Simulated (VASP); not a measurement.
# TiAs (P6_3/mmc) in VASP: further runs

Aim: see how the results for TiAs move with the level of theory and the settings. Levels: LDA, PBE, PBEsol. Tasks: phonons, elastic constants.

Program: VASP 6.6.1. These are calculated values, not measurements. Logs are shortened: lines on timing, memory, paths and dates and some standing lists are left out, and cuts for length are marked.

**1. Starting point**

It takes space group P6_3/mmc (No. 194, hexagonal). The conventional cell has a = 3.680 Å, b = 3.680 Å, c = 6.024 Å, α = 90.00°, β = 90.00°, γ = 120.00°. As (site symmetry -6m2) is surrounded by 6 Ti at 2.60 Å. Around Ti (site symmetry -3m) lie 6 As at 2.60 Å.

The cell is a database's computed one.

**2. Phonons, LDA**

File POSCAR:

```
TiAs
1.0
    3.6801875022      0.0000000000      0.0000000000
   -1.8400937511      3.1871358676      0.0000000000
    0.0000000000      0.0000000000      6.0236670400
As Ti
2 2
Direct
    0.3333333333      0.6666666667      0.2500000000
    0.6666666667      0.3333333333      0.7500000000
    0.0000000000      0.0000000000      0.0000000000
    0.0000000000      0.0000000000      0.5000000000
```

File INCAR.step1:

```
  ALGO = Normal
  EDIFF = 1E-8
  EDIFFG = -0.002
  ENCUT = 600
  GGA = CA
  IBRION = 2
  ISIF = 3
  ISMEAR = -1
  LASPH = T
  LCHARG = F
  LREAL = F
  LWAVE = F
  NELM = 80
  NSW = 40
  PREC = Accurate
  SIGMA = 0.05
```

File INCAR.step2:

```
  ALGO = Normal
  EDIFF = 1E-8
  ENCUT = 600
  GGA = CA
  IBRION = 8
  ISIF = 2
  ISMEAR = -1
  LASPH = T
  LCHARG = F
  LREAL = F
  LWAVE = F
  NELM = 80
  NSW = 1
  PREC = Accurate
  SIGMA = 0.05
```

File KPOINTS:

```
k-points
0
Gamma
  6 6 4
```

Potentials or basis: VASP PAW LDA potentials, release 64 (As, Ti_sv).

Run with:

```console
$ cat potpaw_LDA.64/As/POTCAR potpaw_LDA.64/Ti_sv/POTCAR > POTCAR
$ cp INCAR.step1 INCAR
$ mpirun -np 1 vasp_std > vasp.out
$ cp CONTCAR POSCAR
$ cp INCAR.step2 INCAR
$ mpirun -np 1 vasp_std > vasp.out
```

OUTCAR:

```text
EDIFF = 1E-8
   ENCUT = 600
   GGA = CA
   IBRION = 8
   ISIF = 2
   ISMEAR = -1
   LASPH = T
   LREAL = F
   NELM = 80
   NSW = 1
   PREC = Accurate

 ion  position               nearest neighbor table
   1  0.333  0.667  0.250-   3 2.56   4 2.56   3 2.56   4 2.56   3 2.56   4 2.56
   2  0.667  0.333  0.750-   3 2.56   4 2.56   3 2.56   4 2.56   3 2.56   4 2.56
   3  0.000  0.000  0.000-   1 2.56   2 2.56   2 2.56   1 2.56   2 2.56   1 2.56
   4  0.000  0.000  0.500-   1 2.56   2 2.56   2 2.56   1 2.56   2 2.56   1 2.56

  LATTYP: Found a hexagonal cell.
 ALAT       =     3.5826558269
 C/A-ratio  =     1.6784524154

  Lattice vectors:

 A1 = (   3.5826558269,   0.0000000000,   0.0000000000)
 A2 = (  -1.7913279134,   3.1026709591,   0.0000000000)
 A3 = (   0.0000000000,   0.0000000000,   6.0133173263)

Analysis of symmetry for initial positions (statically):
=====================================================================
 Subroutine PRICEL returns:
 Original cell was already a primitive cell.

 Routine SETGRP: Setting up the symmetry group for a
 hexagonal supercell.

 Subroutine GETGRP returns: Found 24 space group operations
 (whereof 12 operations were pure point group operations)
 out of a pool of 24 trial point group operations.

The static configuration has the point symmetry D_3d.
 The point group associated with its full space group is D_6h.

Analysis of symmetry for dynamics (positions and initial velocities):
=====================================================================
 Subroutine PRICEL returns:
 Original cell was already a primitive cell.

 Routine SETGRP: Setting up the symmetry group for a
 hexagonal supercell.

 Subroutine GETGRP returns: Found 24 space group operations
 (whereof 12 operations were pure point group operations)
[... 696 lines left out ...]

  energy  without entropy=      -31.8560030661  energy(sigma->0) =      -31.86805734

[... ionic steps 2 to 9 ...]

--------------------------------------- Ionic step       10  -------------------------------------------

------------------------ aborting loop because EDIFF is reached ----------------------------------------

[... ionic steps 11 to 11 ...]

--------------------------------------- Ionic step       12  -------------------------------------------

 Free energy of the ion-electron system (eV)
  ---------------------------------------------------
  ---------------------------------------------------
  free energy    TOTEN  =        -0.65739626 eV

  energy without entropy =       -0.65739626

------------------------ aborting loop because EDIFF is reached ----------------------------------------

 INTERNAL STRAIN TENSOR  FOR ION    3  DIRECTION 3   (eV/Angst):
 -----------------------------------------------------------------------------
     0.00170 -0.00000  0.00000
    -0.00000  0.00170  0.00000
     0.00000  0.00000 -0.00738

 INTERNAL STRAIN TENSOR FOR ION    4 for displacements in x,y,z  (eV/Angst):
          X           Y           Z          XY          YZ          ZX
  --------------------------------------------------------------------------------
  x     0.00000     0.00000     0.00000     0.00000     0.00000     0.00000
  y     0.00000     0.00000     0.00000     0.00000     0.00000     0.00000
  z     0.00000     0.00000     0.00000     0.00000     0.00000     0.00000

 SECOND DERIVATIVES (NOT SYMMETRIZED)
 ------------------------------------
               1X          1Y          1Z          2X          2Y          2Z          3X          3Y          3Z          4X          4Y          4Z
  1X    -9.639851    0.000000    0.000000    0.841621    0.000000    0.000000    4.399115    0.000000    0.000000    4.399115    0.000000   -0.000000
  1Y    -0.000000   -9.639851    0.000000    0.000000    0.841621    0.000000    0.000000    4.399115    0.000000    0.000000    4.399115   -0.000000
  1Z     0.000000    0.000000  -11.428218    0.000000    0.000000    3.117314    0.000000   -0.000000    4.155452    0.000000    0.000000    4.155452
  2X     0.841621    0.000000    0.000000   -9.639851    0.000000    0.000000    4.399115    0.000000    0.000000    4.399115    0.000000   -0.000000
  2Y     0.000000    0.841621    0.000000   -0.000000   -9.639851    0.000000    0.000000    4.399115    0.000000    0.000000    4.399115   -0.000000
  2Z     0.000000    0.000000    3.117314    0.000000    0.000000  -11.428218    0.000000   -0.000000    4.155452    0.000000    0.000000    4.155452
  3X     4.417363    0.000000    0.000000    4.417363    0.000000    0.000000   -9.761809    0.000000    0.000000    0.927083    0.000000    0.000000
  3Y     0.000000    4.417363    0.000000    0.000000    4.417363    0.000000    0.000000   -9.761809    0.000000    0.000000    0.927083    0.000000
  3Z     0.000000    0.000000    4.187877    0.000000    0.000000    4.187877   -0.000000    0.000000  -10.660658    0.000000   -0.000000    2.284904
  4X     4.417363    0.000000    0.000000    4.417363    0.000000    0.000000    0.927083    0.000000    0.000000   -9.761809    0.000000    0.000000
  4Y     0.000000    4.417363    0.000000    0.000000    4.417363    0.000000    0.000000    0.927083    0.000000    0.000000   -9.761809    0.000000
  4Z     0.000000   -0.000000    4.187877   -0.000000   -0.000000    4.187877    0.000000    0.000000    2.284904   -0.000000    0.000000  -10.660658

 Eigenvectors and eigenvalues of the dynamical matrix
 ----------------------------------------------------

   1 f  =    8.590500 THz    53.975703 2PiTHz  286.548235 cm-1    35.527437 meV
             X         Y         Z           dx          dy          dz
     -0.000000  2.068447  1.503329     0.000027    0.440972    0.000000
      1.791328  1.034224  4.509988     0.000027    0.440972    0.000000
      0.000000  0.000000  0.000000    -0.000034   -0.552760   -0.000000
      0.000000  0.000000  3.006659    -0.000034   -0.552760   -0.000000
[... 71 lines left out ...]
  12 f/i=    0.015830 THz     0.099461 2PiTHz    0.528022 cm-1     0.065466 meV
             X         Y         Z           dx          dy          dz
     -0.000000  2.068447  1.503329     0.000000   -0.000000   -0.553150
      1.791328  1.034224  4.509988     0.000000   -0.000000   -0.553150
      0.000000  0.000000  0.000000     0.000000   -0.000000   -0.440482
      0.000000  0.000000  3.006659     0.000000   -0.000000   -0.440482

--------------------------------------------------------------------------------------------------------

 ELASTIC MODULI CONTR FROM IONIC RELAXATION (kBar)
 Direction    XX          YY          ZZ          XY          YZ          ZX
 --------------------------------------------------------------------------------
 XX        -255.8572    255.8572     -0.0000     -0.0000      0.0000      0.0000
 YY         255.8572   -255.8572      0.0000      0.0000      0.0000      0.0000
 ZZ          -0.0000      0.0000     -0.0000     -0.0000      0.0000      0.0000
 XY          -0.0000      0.0000     -0.0000   -255.8572      0.0000      0.0000
 YZ           0.0000      0.0000      0.0000      0.0000      0.0000      0.0000
 ZX           0.0000      0.0000      0.0000      0.0000      0.0000      0.0000
 --------------------------------------------------------------------------------
```

Run time: 7.4 min. Hardware: 1 thread of Intel Xeon 6975P-C (Granite Rapids), shared host; peak memory 0.36 GiB.

Results:

* Relaxed volume: 16.71 Å³/atom
* Relaxed cell: a = 3.583 Å, b = 3.583 Å, c = 6.013 Å, α = 90.00°, β = 90.00°, γ = 120.00°
* Space group after relaxing (to 0.05 Å): P6_3/mmc (No. 194)
* Highest phonon frequency at Γ, LO-TO splitting left out: 287 cm⁻¹

The path:
```tsv
step	energy change (eV)	largest force (eV/Å)	pressure (GPa)	volume (Å³)
1	0.0000	0.0000	-6.43	70.65
2	-0.0001	0.0000	7.89	63.65
3	-0.0775	0.0000	0.01	67.02
4	-0.0775	0.0000	0.16	66.95
5	-0.0821	0.0000	0.13	66.88
6	-0.0841	0.0000	0.12	66.78
7	-0.0841	0.0000	0.12	66.79
8	-0.0841	0.0000	-0.16	66.92
9	-0.0841	0.0000	0.00	66.84
```

Final structure:
```
As Ti
1.0
     3.58266    0.00000    0.00000
    -1.79133    3.10267    0.00000
     0.00000    0.00000    6.01332
As Ti
2 2
Cartesian
  0.0000 2.0684 1.5033
  1.7913 1.0342 4.5100
  0.0000 0.0000 0.0000
  0.0000 0.0000 3.0067
```

Phonon frequencies in cm⁻¹ (negative: imaginary):
| q point | frequencies |
| --- | --- |
| (0.000, 0.000, 0.000) | -1 0 0 195 195 230 246 246 271 279 287 287 |

**3. Elastic constants, LDA**

POSCAR is that of step 2.

File INCAR.step1:

```
PREC     = Accurate       # precision mode
ENCUT    = 600            # plane-wave cutoff, eV
EDIFF    = 1E-8           # SCF threshold, eV
ISMEAR   = -1             # smearing method
SIGMA    = 0.05           # smearing width, eV
LREAL    = F              # projectors in reciprocal space
LASPH    = T              # aspherical terms in the spheres
NELM     = 100            # most SCF steps
ALGO     = Normal         # electronic algorithm
ISIF     = 3              # what is computed and relaxed
LWAVE    = F              # write WAVECAR
LCHARG   = F              # write CHGCAR
IBRION   = 2              # ionic algorithm
NSW      = 40             # ionic steps
EDIFFG   = -0.002         # ionic threshold
```

File INCAR.step2:

```
PREC     = Accurate       # precision mode
ENCUT    = 600            # plane-wave cutoff, eV
EDIFF    = 1E-8           # SCF threshold, eV
ISMEAR   = -1             # smearing method
SIGMA    = 0.05           # smearing width, eV
LREAL    = F              # projectors in reciprocal space
LASPH    = T              # aspherical terms in the spheres
NELM     = 100            # most SCF steps
ALGO     = Normal         # electronic algorithm
ISIF     = 3              # what is computed and relaxed
LWAVE    = F              # write WAVECAR
LCHARG   = F              # write CHGCAR
IBRION   = 6              # ionic algorithm
NFREE    = 2            
POTIM    = 0.015          # step
NSW      = 1              # ionic steps
```

File KPOINTS:

```
Automatic mesh
0
Gamma
  6 6 4
```

Potentials or basis: VASP PAW LDA potentials, release 64 (As, Ti_sv).

Run with:

```console
$ cat potpaw_LDA.64/As/POTCAR potpaw_LDA.64/Ti_sv/POTCAR > POTCAR
$ cp INCAR.step1 INCAR
$ mpirun -np 1 vasp_std > vasp.out
$ cp CONTCAR POSCAR
$ cp INCAR.step2 INCAR
$ mpirun -np 1 vasp_std > vasp.out
```

Run time: 9.7 min. Hardware: 1 thread of Intel Xeon 6975P-C (Granite Rapids), shared host; peak memory 0.3 GiB.

It converged, with:

```yaml
Relaxed_volume: 16.71 Å³/atom
Relaxed_cell: a = 3.583 Å, b = 3.583 Å, c = 6.013 Å, α = 90.00°, β = 90.00°, γ = 120.00°
Space_group_after_relaxing_to_0.05_Å: P6_3/mmc (No. 194)
Voigt_bulk_modulus: 138 GPa
Highest_phonon_frequency_at_Γ_LO-TO_splitting_left_out: 286 cm⁻¹
```

The path:
```csv
step,energy change (eV),largest force (eV/Å),pressure (GPa),volume (Å³)
1,0.0000,0.0000,-6.43,70.65
2,-0.0001,0.0000,7.89,63.65
3,-0.0775,0.0000,0.01,67.02
4,-0.0775,0.0000,0.16,66.95
5,-0.0821,0.0000,0.13,66.88
6,-0.0841,0.0000,0.12,66.78
7,-0.0841,0.0000,0.12,66.79
8,-0.0841,0.0000,-0.16,66.92
9,-0.0841,0.0000,0.00,66.84
```

Final structure:
```yaml
crystal:
  lattice:
    - [3.58266, 0.00000, 0.00000]
    - [-1.79133, 3.10267, 0.00000]
    - [0.00000, 0.00000, 6.01332]
  atoms:
    - { symbol: As, position: [0.33333, 0.66667, 0.25000] }
    - { symbol: As, position: [0.66667, 0.33333, 0.75000] }
    - { symbol: Ti, position: [0.00000, 0.00000, 0.00000] }
    - { symbol: Ti, position: [0.00000, 0.00000, 0.50000] }
```

Phonon frequencies in cm⁻¹ (negative: imaginary):
```csv
q point,frequencies
"(0.000, 0.000, 0.000)",0 0 0 195 195 228 246 246 271 278 286 286
```

Elastic tensor in Voigt notation (GPa, in the Cartesian axes of the cell as first typed):
```
196  78 115   0   0   0
 78 196 115   0   0   0
115 115 237   0   0   0
  0   0   0 131   0   0
  0   0   0   0 131   0
  0   0   0   0   0  59
```

Clamped-ion elastic tensor (GPa):
```
221  52 115   0   0   0
 52 221 115   0   0   0
115 115 237   0   0   0
  0   0   0 131   0   0
  0   0   0   0 131   0
  0   0   0   0   0  84
```

**4. Phonons, PBE**

POSCAR is that of step 3.

File INCAR.step1:

```
  ALGO = Normal
  EDIFF = 1E-8
  EDIFFG = -0.002
  ENCUT = 600
  GGA = PE
  IBRION = 2
  ISIF = 3
  ISMEAR = -1
  LASPH = True
  LCHARG = False
  LREAL = False
  LWAVE = False
  NELM = 60
  NSW = 40
  PREC = Accurate
  SIGMA = 0.05
```

File INCAR.step2:

```
  ALGO = Normal
  EDIFF = 1E-8
  ENCUT = 600
  GGA = PE
  IBRION = 6
  ISIF = 2
  ISMEAR = -1
  LASPH = True
  LCHARG = False
  LREAL = False
  LWAVE = False
  NELM = 60
  NFREE = 2
  NSW = 1
  POTIM = 0.015
  PREC = Accurate
  SIGMA = 0.05
```

File KPOINTS:

```
k-points
0
Gamma
  6 6 4
```

Potentials or basis: VASP PAW PBE potentials, release 64 (As, Ti_sv).

Run with:

```console
$ cat potpaw_PBE.64/As/POTCAR potpaw_PBE.64/Ti_sv/POTCAR > POTCAR
$ cp INCAR.step1 INCAR
$ mpirun -np 1 vasp_std > vasp.out
$ cp CONTCAR POSCAR
$ cp INCAR.step2 INCAR
$ mpirun -np 1 vasp_std > vasp.out
```

OUTCAR:

```text
EDIFF = 1E-8
   ENCUT = 600
   GGA = PE
   IBRION = 6
   ISIF = 2
   ISMEAR = -1
   LASPH = True
   LREAL = False
   NELM = 60
   NFREE = 2
   NSW = 1
   POTIM = 0.015
   PREC = Accurate

 ion  position               nearest neighbor table
   1  0.333  0.667  0.250-   3 2.61   4 2.61   3 2.61   4 2.61   3 2.61   4 2.61
   2  0.667  0.333  0.750-   3 2.61   4 2.61   3 2.61   4 2.61   3 2.61   4 2.61
   3  0.000  0.000  0.000-   1 2.61   2 2.61   2 2.61   1 2.61   2 2.61   1 2.61
   4  0.000  0.000  0.500-   1 2.61   2 2.61   2 2.61   1 2.61   2 2.61   1 2.61

  LATTYP: Found a hexagonal cell.
[... 1131 lines left out ...]
  --------------------------------------------------------------------------------
  x     0.00000     0.00000     0.00000     0.00000     0.00000     0.00000
  y     0.00000     0.00000     0.00000     0.00000     0.00000     0.00000
  z     0.00000     0.00000     0.00000     0.00000     0.00000     0.00000

 Eigenvectors and eigenvalues of the dynamical matrix
 ----------------------------------------------------

   1 f  =    7.917644 THz    49.748025 2PiTHz  264.104180 cm-1    32.744730 meV
             X         Y         Z           dx          dy          dz
     -0.000000  2.118068  1.527079    -0.000005    0.441577    0.000000
      1.834301  1.059034  4.581238    -0.000005    0.441577   -0.000000
      0.000000  0.000000  0.000000     0.000007   -0.552277    0.000000
      0.000000  0.000000  3.054159     0.000007   -0.552277    0.000000
[... 71 lines left out ...]
  12 f/i=    0.000685 THz     0.004303 2PiTHz    0.022842 cm-1     0.002832 meV
             X         Y         Z           dx          dy          dz
     -0.000000  2.118068  1.527079     0.549619   -0.054122    0.000000
      1.834301  1.059034  4.581238     0.549619   -0.054122    0.000000
      0.000000  0.000000  0.000000     0.439451   -0.043274    0.000000
      0.000000  0.000000  3.054159     0.439451   -0.043274    0.000000

 ELASTIC MODULI CONTR FROM IONIC RELAXATION (kBar)
 Direction    XX          YY          ZZ          XY          YZ          ZX
 --------------------------------------------------------------------------------
 XX        -205.1530    205.1530     -0.0000     -0.0000      0.0000     -0.0000
 YY         205.1530   -205.1530      0.0000      0.0000     -0.0000      0.0000
 ZZ          -0.0000      0.0000     -0.0000     -0.0000      0.0000     -0.0000
 XY          -0.0000      0.0000     -0.0000   -205.1530      0.0000     -0.0000
 YZ           0.0000     -0.0000      0.0000      0.0000     -0.0000      0.0000
 ZX          -0.0000      0.0000     -0.0000     -0.0000      0.0000     -0.0000
 --------------------------------------------------------------------------------
```

Wall time 5.1 min (1 thread of Intel Xeon 6975P-C (Granite Rapids), shared host); peak memory 0.32 GiB.

Results:

* Relaxed volume: 17.80 Å³/atom
* Relaxed cell: a = 3.669 Å, b = 3.669 Å, c = 6.108 Å, α = 90.00°, β = 90.00°, γ = 120.00°
* Space group after relaxing (to 0.05 Å): P6_3/mmc (No. 194)
* Highest phonon frequency at Γ, LO-TO splitting left out: 264 cm⁻¹

Step by step:
```
step  energy change (eV)  largest force (eV/Å)  pressure (GPa)  volume (Å³)
   1              0.0000                0.0000            1.19        70.65
   2             -0.0030                0.0000           -1.18        72.00
   3             -0.0046                0.0000           -0.31        71.49
   4             -0.0061                0.0000           -0.14        71.34
   5             -0.0066                0.0000            0.01        71.20
   6             -0.0066                0.0000            0.01        71.20
```

Final structure:
```
As Ti
1.0
     3.66860    0.00000    0.00000
    -1.83430    3.17710    0.00000
     0.00000    0.00000    6.10832
As Ti
2 2
Direct
  0.33333 0.66667 0.25000
  0.66667 0.33333 0.75000
  0.00000 0.00000 0.00000
  0.00000 0.00000 0.50000
```

Phonon frequencies in cm⁻¹ (negative: imaginary):
```
              q point                                frequencies
(0.000, 0.000, 0.000)  0 0 0 184 184 215 228 228 248 251 264 264
```

(Continued in part 2 of 3.)
